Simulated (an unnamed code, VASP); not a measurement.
# Mg2Ge: VASP beside the unnamed code, part 2 of 2

Wanted: the spread between two codes on one cell, functional and k mesh. The cell is taken from a series of runs on this material, whose earlier steps may have relaxed, scaled, displaced or heated it; both programs get it as it stands.

VASP 6.6.1 and the unnamed code.

So far: The starting structure; the unnamed code: relaxation of cell and atoms, PBEsol; VASP: relaxation of cell and atoms, PBEsol; Comparison.

## 5. The unnamed code: zone-centre phonons, PBEsol

Level of this step: the unnamed code beside VASP: Kohn-Sham DFT, plane waves, PBEsol (unnamed code).

Second derivatives magnify differences that forces hide, and they need a tight electronic threshold.

The cell is taken from a series of runs on this material, whose earlier steps may have relaxed, scaled, displaced or heated it; both programs get it as it stands.

File input.yaml:

```yaml
crystal:
  lattice:
    - [0.0, 3.1832588986, 3.1832588986]
    - [3.1832588986, 0.0, 3.1832588986]
    - [3.1832588986, 3.1832588986, 0.0]
  atoms:
    - { symbol: Mg, position: [0.25, 0.25, 0.25] }
    - { symbol: Mg, position: [0.75, 0.75, 0.75] }
    - { symbol: Ge, position: [0.0, 0.0, 0.0] }
kpoints:
  mp_grid: { grid: [10, 10, 10] }
hamiltonian:
  xc: pbesol
  pseudopotentials: { kind: nc, accuracy: standard }
scf:
  occupations: { method: gaussian, width: 0.01 }
output:
  eigenvalues: true
phonons:
  method: dfpt
```

Started as:

```console
$ dft run input.yaml --threads 4 --pin off --max-ram 7168MiB --backend cpu --events-out ev --progress --plain --runs-dir out
```

Numbers of over 12 decimals in the logs are rounded to 6 here.

The program printed:

```text
zone centre: on kpoints.mp_grid the ground state, and the responses unless they are solved on pairs of k-points, stand on 102 of the mesh's 1000 k-points, reduced under 8 symmetry operations, with k and −k counted as one. Each operation leaves every solved displacement unchanged or reverses it
[...]
Crystal: 3 atoms, lattice volume = 64.513 Å³
[...]
k mesh reduced under 8 symmetry operations, with k and −k counted as one. Each operation leaves every solved displacement unchanged or reverses it
  ASR residual: 2.328e-3 → 0.000e0 eV/Å²; symmetrization residual: 1.031e-4 eV/Å²
  ASR residual per site (eV/Å²): 2.33e-3 2.33e-3 1.27e-4
  Γ frequencies (cm⁻¹): 0.00 0.00 0.00 215.28 215.28 215.28 255.27 255.27 255.27
  non-analytic LO–TO correction: not included (Born effective charges unavailable; polar crystals: no LO–TO splitting at Γ)
[key lines of the parts left out:]
SCF converged after 8 iterations
Free energy (F): -5655.727636 eV
Fermi energy:    7.243660 eV
```

The job ended after 30 s (4 threads of Arm Neoverse V2, shared host; peak memory 1.6 GiB).

## 6. VASP: zone-centre phonons, PBEsol

The same cell, functional, mesh and smearing now go to VASP, with its own data sets.

File INCAR:

```
SYSTEM = Mg2Ge
PREC = Accurate
ENCUT = 600
EDIFF = 1E-08
NELM = 120
ISMEAR = 0
SIGMA = 0.01
LREAL = .FALSE.
ALGO = Normal
GGA = PS
NBANDS = 15
LORBIT = 11
LWAVE = .FALSE.
LCHARG = .FALSE.
ISIF = 2
IBRION = 8
LASPH = .TRUE.
GGA_COMPAT = .FALSE.
KPAR = 2
```

File POSCAR:

```
Mg2Ge
1.0
    0.0000000000      3.1832588986      3.1832588986
    3.1832588986      0.0000000000      3.1832588986
    3.1832588986      3.1832588986      0.0000000000
Mg Ge
2 1
Direct
    0.2500000000      0.2500000000      0.2500000000
    0.7500000000      0.7500000000      0.7500000000
    0.0000000000      0.0000000000      0.0000000000
```

File KPOINTS:

```
Automatic mesh
0
Gamma
10 10 10
0 0 0
```

The projector-augmented-wave data sets are Mg and Ge_d (PBE family, release 64).

Started as:

```console
$ mpirun -np 2 vasp_std
```

The program printed:

```text
[banner, memory and clock lines left out]
running    2 mpi-ranks, on    1 nodes
[...]
[... a notice as in an earlier step ...]

 LDA part: xc-table for (Slater+PW92), standard interpolation
 POSCAR, INCAR and KPOINTS ok, starting setup
[...]
entering main loop
       N       E                     dE             d eps       ncg     rms          rms(c)
DAV:   1     0.898100917516E+02    0.89810E+02   -0.95172E+03  1480   0.217E+03
DAV:   2     0.232430759176E+01   -0.87486E+02   -0.83945E+02  1494   0.478E+02
DAV:   3    -0.943675841523E+01   -0.11761E+02   -0.11716E+02  1816   0.100E+02
DAV:   4    -0.976567016320E+01   -0.32891E+00   -0.32887E+00  1648   0.170E+01
[...]
DAV:  14    -0.924559933306E+01    0.31547E-07   -0.46689E-09  1028   0.660E-04    0.178E-04
DAV:  15    -0.924559931929E+01    0.13766E-07   -0.16144E-09   866   0.269E-04    0.482E-05
DAV:  16    -0.924559931589E+01    0.34042E-08   -0.22404E-10   824   0.143E-04
   1 F= -.92455993E+01 E0= -.92455993E+01  d E =-.151677E-11
[...]
RMM:   7    -0.219301417330E-02    0.31590E-06   -0.11985E-07  9601   0.368E-04    0.455E-05
RMM:   8    -0.219309274800E-02   -0.78575E-07   -0.46977E-08  9351   0.133E-04    0.157E-05
RMM:   9    -0.219308918864E-02    0.35594E-08    0.71107E-09  9578   0.408E-05    0.226E-06
 first order change of Fermi-energy   0.20733E-04
 force on displaced ion       1 direction 1 :  -4.156  -0.000  -0.000
 Linear response progress:
  Degree of freedom:   2/  2
       N       E                     dE             d eps       ncg     rms          rms(c)
RMM:   1    -0.189688244415E+00   -0.18969E+00    0.88811E+00  3615   0.617E+01
RMM:   2    -0.198253733920E+00   -0.85655E-02   -0.11489E-02  5526   0.763E-01    0.779E-02
RMM:   3    -0.198453978192E+00   -0.20024E-03   -0.49952E-04  5647   0.159E-01    0.435E-02
RMM:   4    -0.198804069881E+00   -0.35009E-03   -0.10860E-04  5534   0.748E-02    0.675E-03
[...]
RMM:  11    -0.198745678325E+00   -0.29673E-07   -0.35020E-08  6162   0.335E-05    0.578E-06
RMM:  12    -0.198745699990E+00   -0.21666E-07   -0.88058E-09  5771   0.161E-05    0.197E-06
RMM:  13    -0.198745699501E+00    0.48891E-09   -0.73093E-09  4515   0.862E-06    0.805E-07
 first order change of Fermi-energy   0.15349E-02
 force on displaced ion       3 direction 1 :  -5.033   0.000   0.000
 Linear response finished
```

OUTCAR, selected parts (step 6):

```text
  Total       -0.0554414     -0.0554414     -0.0554414      0.0000000      0.0000000     -0.0000000
  in kB       -1.3768876     -1.3768876     -1.3768876      0.0000000      0.0000000     -0.0000000
  external PRESSURE =      -1.3768876 kB  Pullay stress =       0.0000000 kB

 POSITION                                       TOTAL-FORCE (eV/Angst)
 -----------------------------------------------------------------------------------
      1.59163      1.59163      1.59163         0.000000     -0.000000      0.000000
      4.77489      4.77489      4.77489        -0.000000      0.000000     -0.000000
      0.00000      0.00000      0.00000         0.000000      0.000000      0.000000
 -----------------------------------------------------------------------------------
    total drift:                               -0.000000      0.000000     -0.000000

[... 1 part as in an earlier step ...]

[... 1 further part left out ...]
```

## 7. Side by side

What differs besides the data sets and the points named for the pairs above, as far as they apply: the data sets hold 34 valence electrons in the unnamed code (on norm-conserving files, of PseudoDojo where its log says so) and 18 in VASP. Total energies have different zeros and are not compared.

Both answers:

| quantity | unnamed code | VASP | difference |
| --- | --- | --- | --- |
| optical mode 1 to 3 (cm⁻¹) | 215.3 | 216.1 | -0.36 % |
| optical mode 4 to 6 (cm⁻¹) | 255.3 | 255.3 | +0.00 % |

Modes are paired by rising frequency, not by their patterns, so a pair may set unlike modes beside each other; they are those without the splitting of longitudinal modes.

## 8. Summary of results

```yaml
difference_in_volume_relaxation_of_cell_and_atoms_pbesol: 0.28 %
r_m_s_difference_of_the_optical_zone_centre_modes_each_program_s_sorted_by_frequency_zone_centre_phonons_pbesol: 0.55 cm⁻¹
```

The difference in volume is 0.28 % (relaxation of cell and atoms, PBEsol), within the 1.2 % picked in this series as the mark of a large difference, as far as the stopping tolerances let one tell. The data sets hold unlike numbers of valence electrons (34 in the unnamed code and 18 in VASP), so part of the differences may come from the potentials. Such differences can come from data sets, numerical settings and the points named under the comparisons, not from the functional's error against experiment.

[Lines on the potential files, build, host, timing and source positions are cut from VASP's logs without a mark.]

[Logs are printed without paths, hosts, clocks, repeated set-up lines and the standing remarks that a program may print on its own settings, such as how far it seeks lower states.]

[Hosts, paths, dates, database ids (printed as entryN), source tags and the programs' standing remarks are cut or masked in the printed files.]

[VASP runs that did not converge can be left out without a line of their own.]
